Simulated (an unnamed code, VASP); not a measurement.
## Bi (Bismuth) in two plane-wave programs

Aim: how closely do two programs agree when they are given the same cell, functional and k mesh? Of the first pair: The structure shown is the end of the unnamed-code relaxation below.

Program: the unnamed code. Level of theory: plane waves, with VASP 6.6.1 beside it; PBEsol. Results are calculated unless marked as measured.

### Step 1. Starting point

The structure is trigonal, space group R-3m (No. 166). The conventional cell has a = 4.415 Å, b = 4.415 Å, c = 11.016 Å, α = 90.00°, β = 90.00°, γ = 120.00°. Bi has 6 Bi at 3.04 to 3.25 Å nearest.

### Step 2. The unnamed code: relaxation, PBEsol

The unnamed code runs on its PAW soft_1 files.

This run makes the geometry at which the two programs are then compared.

input.yaml

```yaml
crystal:
  lattice:
    - [2.2043012066, 1.272653895, 3.6834141288]
    - [-2.2043012066, 1.272653895, 3.6834141288]
    - [0.0, -2.54530779, 3.6834141288]
  atoms:
    - { symbol: Bi, position: [0.240649532, 0.240649532, 0.240649532] }
    - { symbol: Bi, position: [0.759350468, 0.759350468, 0.759350468] }
kpoints:
  mp_grid: { grid: [12, 12, 12] }
hamiltonian:
  xc: pbesol
  pseudopotentials: { kind: paw, paw: { folder: soft_1 }, xc_functional: pbe }
scf:
  occupations: { method: methfessel_paxton, width: 0.2 }
output:
  forces: true
  stress: true
  eigenvalues: true
relax:
  adjacent_minimum: "off"
  f_tol: 0.001
  max_steps: 60
  cell: { stress_tol: 0.01, fix: [volume] }
```

Started as:

```bash
> dft run input.yaml --threads 4 --pin off --max-ram 10240MiB --backend cpu --events-out ev --progress --plain --runs-dir out
```

Numbers of over 12 decimals in the logs are rounded to 6 here.

The program printed:

```text
Engine: dft, x86_64-unknown-linux-gnu
Pseudopotentials: kind: paw
Pseudopotential: Bi, paw, valence charge 15, recommended cutoff 420 eV (normal), soft_1/Bi.paw
Functional definition: PBEsol
  exchange = pbesol_x
  correlation = pbesol_c
Crystal: 2 atoms, lattice volume = 61.999 Å³
Basis set: ecut = 420 eV, 1243 PW (Γ), exchange–correlation on 60×60×60 points (8 copies of the dense FFT grid, shifted against one another)
Bands: 19, of which v1, the nominal top of the filled ones, is band 15 counted from 1 (14 counted from 0)
Symmetry: 12 space group operations
Space group: R-3m (ITA 166), of the structure as read, at distance tolerance 4.0e-5 Å
k-points: 189 of 1728
Non-local potential: Bi, projectors of the file, l = 0: 2, l = 1: 2, l = 2: 2, l = 3: 1
PAW form: soft (Blöchl's): semilocal exchange-correlation on the pseudo side does not see the compensation charge
PAW frozen core: Bi, regenerated for the run's functional, and the local potential with it (the file was generated under x = pbe(κ = 0.804, μ = 0.219515), c = pbe(β = 0.066725))
PAW one-centre angular grid: Bi, 590 points (default); XC on 64 Gauss nodes
Initial density: superposition of atomic densities (chi_scale 0.1, normalization cell)
Initial wavefunctions: pseudopotential atomic-orbital guess
Functional: x = pbesol(κ = 0.804, μ = 0.123457), c = pbesol(β = 0.046)
SCF iter   1: F=—  HF=-24488.835808 eV  |F-HF|=—  |Δ(HF+E_count)|=         —  Δρ=1.14e-2  dr2=6.63e-2  ethr=3.10e-3  ⟨swp⟩=5.5  Hψ=17361  notcnv=0
preconditioner: auto → Kerker (q_TF=auto, 2.417 Å⁻¹)  [metal: Δε(μ)=0.004 eV  Ē_g=20.601 eV  σ=0.200 eV  W_gap=0.02  n_scr=14 (ndim 8)  ℏωp=25.8 eV  f_vac=0.000  D(μ)=0.31/eV (n_scr^D=0)]
SCF iter   2: F=—  HF=-24488.827472 eV  |F-HF|=—  |Δ(HF+E_count)|=   8.34e-3  S|Δr|=    0.00e0  Δρ=7.34e-3  dr2=2.82e-2  ethr=2.21e-4  ⟨swp⟩=1.0  Hψ=5103  notcnv=0
SCF iter   3: F=—  HF=-24488.824244 eV  |F-HF|=—  |Δ(HF+E_count)|=   3.23e-3  S|Δr|=    0.00e0  Δρ=9.13e-4  dr2=7.72e-4  ethr=9.41e-5  ⟨swp⟩=2.0  Hψ=6429  notcnv=0
SCF iter   4: F=—  HF=-24488.824224 eV  |F-HF|=—  |Δ(HF+E_count)|=   2.00e-5  S|Δr|=    0.00e0  Δρ=3.39e-4  dr2=9.00e-5  ethr=2.57e-6  ⟨swp⟩=2.0  Hψ=6427  notcnv=0
SCF iter   5: F=—  HF=-24488.824233 eV  |F-HF|=—  |Δ(HF+E_count)|=   9.21e-6  S|Δr|=    0.00e0  Δρ=1.61e-4  dr2=2.19e-5  ethr=3.00e-7  ⟨swp⟩=2.0  Hψ=5978  notcnv=0
SCF iter   6: F=—  HF=-24488.824228 eV  |F-HF|=—  |Δ(HF+E_count)|=   5.10e-6  S|Δr|=    0.00e0  Δρ=1.91e-5  dr2=2.91e-7  ethr=7.29e-8  ⟨swp⟩=2.0  Hψ=6429  notcnv=0
SCF iter   7: F=-24488.824228 eV  HF=-24488.824228 eV  |F-HF|=4.01e-9  |Δ(HF+E_count)|=   5.17e-8  S|Δr|=    0.00e0  Δρ=3.77e-6  dr2=1.38e-8  ethr=3.33e-10  ⟨swp⟩=5.8  Hψ=17070  notcnv=0
SCF 1 converged in 7 iterations: F = -24488.824228 eV  dr2 = 1.38e-8
  greatest PAW one-centre occupation: 0.988 electrons in one spin orbital (limit 2), on the Bi atom at site 1 (counted from 0), in its partial waves of l = 2
relax step   1: F+E_penalty+E_count = -24488.82422805 eV  Δ(F+E_penalty+E_count) = +0.000e0 eV  max|allowed force component| = 7.151e-2 eV/Å  Δτ_max = 0.0000 Å  P = +5.779 GPa  Ω = 61.999 Å³  fix = [volume]  reactions: volume +5.779 GPa  (7 SCF iters, dr2 threshold 1.00e-7 eV, accepted)
[...]
relax step   2: F+E_penalty+E_count = -24488.82496978 eV  Δ(F+E_penalty+E_count) = -7.417e-4 eV  max|allowed force component| = 8.480e-3 eV/Å  Δτ_max = 0.0119 Å  P = +5.583 GPa  Ω = 61.999 Å³  energy of the carried Pulay correction = +4.792e-17 eV  fix = [volume]  reactions: volume +5.583 GPa  (4 SCF iters, dr2 threshold 2.00e-7 eV, accepted)
[...]
relax step   3: F+E_penalty+E_count = -24488.82503016 eV  Δ(F+E_penalty+E_count) = -6.038e-5 eV  max|allowed force component| = 1.098e-3 eV/Å  Δτ_max = 0.0010 Å  P = +5.593 GPa  Ω = 61.999 Å³  energy of the carried Pulay correction = +3.305e-18 eV  fix = [volume]  reactions: volume +5.593 GPa  (3 SCF iters, dr2 threshold 1.67e-8 eV, accepted)
[...]
relax step   4: F+E_penalty+E_count = -24488.82503901 eV  Δ(F+E_penalty+E_count) = -8.845e-6 eV  max|allowed force component| = 5.576e-4 eV/Å  Δτ_max = 0.0001 Å  P = +5.591 GPa  Ω = 61.999 Å³  energy of the carried Pulay correction = +1.652e-18 eV  fix = [volume]  reactions: volume +5.591 GPa  (3 SCF iters, dr2 threshold 2.37e-9 eV, accepted)
[...]
relax step   5: F+E_penalty+E_count = -24488.82503806 eV  Δ(F+E_penalty+E_count) = +9.480e-7 eV  max|allowed force component| = 5.591e-4 eV/Å  Δτ_max = 0.0000 Å  P = +5.591 GPa  Ω = 61.999 Å³  fix = [volume]  reactions: volume +5.591 GPa  stress off target by 3.46e-4 GPa on what of the cell is left free  SCF on the basis re-selected at this cell (its energy is not comparable with the rows above)  (6 SCF iters)
basis re-selected at this cell: Δ(F+E_penalty+E_count) = +9.480e-7 eV, ΔP = -0.000 GPa vs the last step (what re-selecting the basis moved, of the pressure what is left beyond the Pulay correction that the steps carried, after the strain that the cell walked since its last selection, with what the two solves' SCF thresholds leave and, on support functions, any second-order correction that the steps lacked; it is no m [...]
SCF converged after 6 iterations
Stability not checked: this state was not tested for a lower state beside it, because cold or Methfessel-Paxton smearing, or corrected tetrahedra, fill the levels in a way that the test cannot read (fill_not_monotonic; see scf.lower_state_search)
Free energy (F): -24488.825038 eV
Harris-Foulkes:  -24488.825038 eV  (|F-HF|=7.28e-12)
Internal energy: -24488.826805 eV  (E = F + TS)
E sigma→0 (E₀):  -24488.825480 eV
Entropy (-TS):   0.001767 eV (0.884 meV/atom)
Fermi energy:    11.598957 eV
--- Per-component energies (eV) ---
  E_band       = -167.230846
  E_kinetic    = 512.190755
  E_local      = -2511.414871  (includes V_loc(G=0)·N_el)
  E_nonlocal   = 820.934413
  E_hartree    = 933.491812
  E_xc         = -302.165773
  E_vxc        = -263.696526  (∫ρ·V_xc dr)
  E_paw        = -21019.516051  (= ΣΔE_a)
  E_vpaw       = -592.228665  (= ΣTr[D̂ρ^β])
  E_aug_tail   = 0.000427  (compensation charges beyond the density's cutoff)
  E_ewald      = -2922.527106
  E_core_change = 0.179589  (= ΣΔE_core)
  E_smearing   = 0.001767  (= −TS)
  E_closure    = 0.000000  (closes the sum)
  Σ components = -24488.825038   (vs F -24488.825038, Δ=0.00e0)
--- Forces (eV/Å), atoms counted from 1 ---
  atom   1  Bi     0.00000000    -0.00000000     0.00055912
  atom   2  Bi    -0.00000000     0.00000000    -0.00055912
  max |Σ_I F_I| component: 0.00e0 eV/Å
--- Stress (GPa, compression-positive) ---
        5.591507       0.000000      -0.000000
        0.000000       5.591507      -0.000000
       -0.000000       0.000000       5.590988
  P = ⅓ Tr σ = 5.5913 GPa (55.913 kbar)
--- Band table (eV; the first three rows and the last of 189) ---
  k-point 0: bands = [... 11 lower, 4.5846, 9.9532, 10.0697, 10.0697, 14.7604, 14.9016, 14.9016, 16.9619]
  k-point 1: bands = [... 11 lower, 4.3539, 9.9859, 10.0865, 10.1496, 14.4753, 14.5601, 14.6446, 16.5715]
  k-point 2: bands = [... 11 lower, 3.7456, 10.0633, 10.1420, 10.3400, 13.6927, 13.9805, 14.0355, 16.3926]
  k-point 188: bands = [... 11 lower, 0.7670, 10.8860, 11.0326, 11.0326, 11.7034, 11.7034, 11.8410, 19.5290]
--- Relaxed structure (4 steps of the walk, 4 accepted, 1 SCFs on fresh bases) ---
  F+E_penalty+E_count = -24488.82503806 eV   max|allowed force component| = 5.591e-4 eV/Å   (the final SCF, on the basis selected at the relaxed cell)
  cell:  # Å, volume = 61.9988 Å³
    - [2.207719, 1.274627, 3.672020]
    - [-2.207719, 1.274627, 3.672020]
    - [0, -2.549254, 3.672020]
  atoms:
    - { symbol: Bi, position: [0.241636, 0.241636, 0.241636] }
    - { symbol: Bi, position: [0.758364, 0.758364, 0.758364] }
```

Run time: 42 s. Hardware: 4 threads of Intel Xeon at 2.50GHz (Skylake/Cascade Lake), shared host; peak memory 0.52 GiB.

### Step 3. VASP: single point, PBEsol, cell relaxed in part, pair 1

The same cell, functional, mesh and smearing now go to VASP, with its own data sets.

Lines of VASP's logs that name or quote its potential files are left out.

INCAR

```
SYSTEM = Bi
PREC = Accurate
ENCUT = 500
EDIFF = 1E-06
NELM = 120
ISMEAR = 1
SIGMA = 0.2
LREAL = .FALSE.
ALGO = Normal
GGA = PS
NBANDS = 21
LORBIT = 11
LWAVE = .FALSE.
LCHARG = .FALSE.
ISIF = 2
LASPH = .TRUE.
GGA_COMPAT = .FALSE.
KPAR = 2
```

POSCAR

```
Bi
1.0
    2.2077186109      1.2746269343      3.6720195853
   -2.2077186109      1.2746269343      3.6720195853
    0.0000000000     -2.5492538686      3.6720195853
Bi
2
Direct
    0.2416364331      0.2416364331      0.2416364331
    0.7583635669      0.7583635669      0.7583635669
```

KPOINTS

```
Automatic mesh
0
Gamma
12 12 12
0 0 0
```

PAW data sets: Bi_d (PBE family, release 64).

Started as:

```bash
> mpirun -np 2 vasp_std
```

The program printed:

```text
[banner, memory and clock lines left out]
running    2 mpi-ranks, on    1 nodes
 distrk:  each k-point on    1 cores,    2 groups
 distr:  one band on    1 cores,    1 groups

 POSCAR found type information on POSCAR Bi
 POSCAR found :  1 types and       2 ions
|                                                                             |
|               ----> ADVICE to this user running VASP <----                  |
|                                                                             |
|     You enforced a specific xc type in the INCAR file but a different       |
|     [... a line on the potential file left out ...]
|     I HOPE YOU KNOW WHAT YOU ARE DOING!                                     |
|                                                                             |

 LDA part: xc-table for (Slater+PW92), standard interpolation
 POSCAR, INCAR and KPOINTS ok, starting setup
 FFT: planning ... GRIDC
 FFT: planning ... GRID_SOFT
 FFT: planning ... GRID
 WAVECAR not read
 entering main loop
       N       E                     dE             d eps       ncg     rms          rms(c)
DAV:   1     0.302950993212E+03    0.30295E+03   -0.16121E+04  7956   0.175E+03
DAV:   2     0.165009216159E+02   -0.28645E+03   -0.28023E+03  8018   0.449E+02
DAV:   3    -0.764440153399E+01   -0.24145E+02   -0.23779E+02  9437   0.146E+02
DAV:   4    -0.847877654254E+01   -0.83438E+00   -0.83358E+00  9408   0.294E+01
DAV:   5    -0.851748469397E+01   -0.38708E-01   -0.38707E-01 11305   0.569E+00    0.108E+00
DAV:   6    -0.850449566636E+01    0.12989E-01   -0.20285E-02 10351   0.170E+00    0.615E-01
DAV:   7    -0.849899737036E+01    0.54983E-02   -0.11687E-02 10832   0.137E+00    0.117E-01
DAV:   8    -0.849890287017E+01    0.94500E-04   -0.11871E-03  9281   0.435E-01    0.147E-02
DAV:   9    -0.849890500898E+01   -0.21388E-05   -0.51743E-05 11760   0.717E-02    0.645E-03
DAV:  10    -0.849890448148E+01    0.52750E-06   -0.20866E-06  7829   0.109E-02
   1 F= -.84989045E+01 E0= -.84994963E+01  d E =0.177548E-02
```

Parts of OUTCAR (step 3):

```text
ion  position               nearest neighbor table
   1  0.242  0.242  0.242-   2 3.04   2 3.04   2 3.04   2 3.25   2 3.25   2 3.25
   2  0.758  0.758  0.758-   1 3.04   1 3.04   1 3.04   1 3.25   1 3.25   1 3.25

  LATTYP: Found a trigonal (rhomboedric) cell.
 ALAT       =     4.4701703683
 COS(alpha) =     0.5121691263

 Subroutine GETGRP returns: Found 12 space group operations
 (whereof 12 operations were pure point group operations)

The static configuration has the point symmetry D_3d.

 Found    189 irreducible k-points:

   k-points           NKPTS =    189   k-points in BZ     NKDIM =    189   number of bands    NBANDS=     21

   dimension x,y,z NGX =    36 NGY =   36 NGZ =   36
   dimension x,y,z NGXF=    72 NGYF=   72 NGZF=   72

   ENCUT  =  500.0 eV  36.75 Ry    6.06 a.u.   8.15  8.15  8.15*2*pi/ulx,y,z

   NELECT =      30.0000    total number of electrons

 k-points in reciprocal lattice and weights: Automatic mesh
   0.00000000  0.00000000  0.00000000       0.001
   0.08333333 -0.00000000  0.00000000       0.003
   0.16666667 -0.00000000  0.00000000       0.003
   0.25000000  0.00000000  0.00000000       0.003
   0.33333333 -0.00000000  0.00000000       0.003
   0.41666667  0.00000000 -0.00000000       0.003
   0.50000000  0.00000000  0.00000000       0.002
   0.08333333  0.08333333  0.00000000       0.003
   0.16666667  0.08333333  0.00000000       0.007
[...]
-0.41666667  0.50000000  0.41666667       0.003
   0.50000000  0.50000000  0.50000000       0.001

 average (electrostatic) potential at core
       1-102.9422       2-102.9422

 E-fermi :   7.7365

 k-point     1 :       0.0000    0.0000    0.0000
  band No.  band energies     occupation
    ...
     11      -6.2023      2.00000
     12       0.7206      2.00000
     13       6.0904      2.00000
     14       6.2063      2.00000
     15       6.2063      2.00000
     16      10.8944     -0.00000
     17      11.0377     -0.00000
     18      11.0377     -0.00000
     19      13.1073      0.00000
     20      13.1834      0.00000
    ...

 k-point     2 :       0.0833   -0.0000    0.0000
  band No.  band energies     occupation
    ...
     11      -6.1276      2.00000
     12       0.4900      2.00000
     13       6.1231      2.00000
     14       6.2230      2.00000
     15       6.2863      2.00000
     16      10.6113     -0.00000
     17      10.6956     -0.00000
     18      10.7811     -0.00000
     19      12.7151      0.00000
     20      13.1719      0.00000
    ...

 k-point     3 :       0.1667   -0.0000    0.0000
  band No.  band energies     occupation
    ...
     11      -5.9044      2.00000
     12      -0.1181      2.00000
     13       6.2006      2.00000
     14       6.2786      2.00000
     15       6.4769      2.00000
     16       9.8300     -0.00000
     17      10.1166     -0.00000
     18      10.1728     -0.00000
     19      12.5354      0.00000
     20      13.4752      0.00000
    ...

  Total        2.1333935      2.1333935      2.1341747     -0.0000000      0.0000000      0.0000000
  in kB       55.1313327     55.1313327     55.1515211     -0.0000000      0.0000000      0.0000000
  external PRESSURE =      55.1380622 kB  Pullay stress =       0.0000000 kB

  energy-cutoff  :      500.00
  volume of cell :       62.00
      direct lattice vectors                 reciprocal lattice vectors
     2.207718611  1.274626934  3.672019585     0.226478138  0.130757214  0.090776567
    -2.207718611  1.274626934  3.672019585    -0.226478138  0.130757214  0.090776567
     0.000000000 -2.549253869  3.672019585     0.000000000 -0.261514428  0.090776567

 POSITION                                       TOTAL-FORCE (eV/Angst)
 -----------------------------------------------------------------------------------
      0.00000      0.00000      2.66188         0.000000     -0.000000      0.002394
      0.00000      0.00000      8.35418         0.000000      0.000000     -0.002394
 -----------------------------------------------------------------------------------
    total drift:                               -0.000000      0.000000     -0.000000

  FREE ENERGIE OF THE ION-ELECTRON SYSTEM (eV)
  ---------------------------------------------------
  free  energy   TOTEN  =        -8.4989044815 eV

  energy  without entropy=       -8.5006799619  energy(sigma->0) =       -8.49949631

 total charge
# of ion       s       p       d       tot
------------------------------------------
    1        1.526   1.402   9.926  12.853
    2        1.526   1.402   9.926  12.853
--------------------------------------------------
tot          3.052   2.803  19.852  25.707

[... 3 further parts left out ...]
```

The run ends at a pressure of 5.51 GPa, with forces up to 0.0024 eV/Å.

### Step 4. Differences

Known differences besides the potentials themselves: the cutoff is 420 eV in the unnamed code and 500 eV in VASP; the unnamed code makes its cores anew for this functional, VASP keeps those of its PBE data sets; the unnamed code's pressure holds a Pulay correction, VASP's none. Total energies have different zeros and are not compared.

Compared:

```tsv
quantity	unnamed code	VASP	difference
pressure (GPa)	5.59	5.51	+0.08
```

### Step 5. The unnamed code: relaxation, PBEsol

This run makes the geometry at which the two programs are then compared. The cell compared in this pair holds 67.51 Å³, against 62.00 Å³ for the pair before.

The structure compared here is the end of the unnamed-code relaxation.

input.yaml, the sections that differ from step 2:

```yaml
crystal:
  lattice:
    - [2.2475848986, 1.2976437462, 3.8578361807]
    - [-2.2475848986, 1.2976437462, 3.8578361807]
    - [0.0, -2.5952874924, 3.8578361807]
  atoms:
    - { symbol: Bi, position: [0.2366794568, 0.2366794568, 0.2366794568] }
    - { symbol: Bi, position: [0.7633205432, 0.7633205432, 0.7633205432] }
# kpoints, hamiltonian, scf, output, relax: as in step 2
```

Started as:

```bash
> dft run input.yaml --threads 4 --pin off --max-ram 10240MiB --backend cpu --events-out ev --progress --plain --runs-dir out
```

The program printed:

```text
[...]
Crystal: 2 atoms, lattice volume = 67.510 Å³
Basis set: ecut = 420 eV, 1321 PW (Γ), exchange–correlation on 64×64×64 points (8 copies of the dense FFT grid, shifted against one another)
Bands: 19, of which v1, the nominal top of the filled ones, is band 15 counted from 1 (14 counted from 0)
Symmetry: 12 space group operations
[...]
k-points: 189 of 1728
[...]
k-point 188: bands = [... 11 lower, -0.0731, 9.3672, 9.6572, 9.6572, 10.6416, 10.6416, 10.7037, 17.5453]
--- Relaxed structure (4 steps of the walk, 4 accepted, 1 SCFs on fresh bases) ---
[...]
cell:  # Å, volume = 67.5098 Å³
    - [2.253286, 1.300935, 3.838341]
    - [-2.253286, 1.300935, 3.838341]
    - [0, -2.601870, 3.838341]
  atoms:
    - { symbol: Bi, position: [0.237702, 0.237702, 0.237702] }
    - { symbol: Bi, position: [0.762298, 0.762298, 0.762298] }
[key lines of the parts left out:]
SCF converged after 6 iterations
Free energy (F): -24488.927997 eV
Fermi energy:    10.192256 eV
P = ⅓ Tr σ = 0.8252 GPa (8.252 kbar)
```

Run time: 50 s. Hardware: 4 threads of Intel Xeon at 2.50GHz (Skylake/Cascade Lake), shared host; peak memory 0.55 GiB.

### Step 6. VASP: single point, PBEsol, cell relaxed in part, pair 2

The same cell, functional, mesh and smearing now go to VASP, with its own data sets.

INCAR is that of step 3.

POSCAR

```
Bi
1.0
    2.2532856103      1.3009350537      3.8383405676
   -2.2532856103      1.3009350537      3.8383405676
    0.0000000000     -2.6018701074      3.8383405676
Bi
2
Direct
    0.2377024899      0.2377024899      0.2377024899
    0.7622975101      0.7622975101      0.7622975101
```

KPOINTS is that of step 3.

Started as:

```bash
> mpirun -np 2 vasp_std
```

The program printed:

```text
[banner, memory and clock lines left out]
running    2 mpi-ranks, on    1 nodes
[...]
[... a notice as in an earlier step ...]

 LDA part: xc-table for (Slater+PW92), standard interpolation
 POSCAR, INCAR and KPOINTS ok, starting setup
[...]
entering main loop
       N       E                     dE             d eps       ncg     rms          rms(c)
DAV:   1     0.299250469934E+03    0.29925E+03   -0.16052E+04  7943   0.170E+03
DAV:   2     0.164340988779E+02   -0.28282E+03   -0.27692E+03  7993   0.439E+02
DAV:   3    -0.774539204562E+01   -0.24179E+02   -0.23830E+02  9473   0.145E+02
DAV:   4    -0.857888231517E+01   -0.83349E+00   -0.83298E+00  9535   0.295E+01
[...]
DAV:   8    -0.860147471101E+01    0.52400E-04   -0.13682E-03  9159   0.468E-01    0.159E-02
DAV:   9    -0.860148035120E+01   -0.56402E-05   -0.58184E-05 12087   0.689E-02    0.702E-03
DAV:  10    -0.860147985022E+01    0.50098E-06   -0.20284E-06  7735   0.105E-02
   1 F= -.86014799E+01 E0= -.86020486E+01  d E =0.170621E-02
```

[end of part 1 of 2]

[Lines on the potential files, build, host, timing and source positions are cut from VASP's logs without a mark.]

[Logs are printed without paths, hosts, clocks, repeated set-up lines and the standing remarks that a program may print on its own settings, such as how far it seeks lower states.]

[Hosts, paths, dates, database ids (printed as entryN), source tags and the programs' standing remarks are cut or masked in the printed files.]

[VASP runs that did not converge can be left out without a line of their own.]
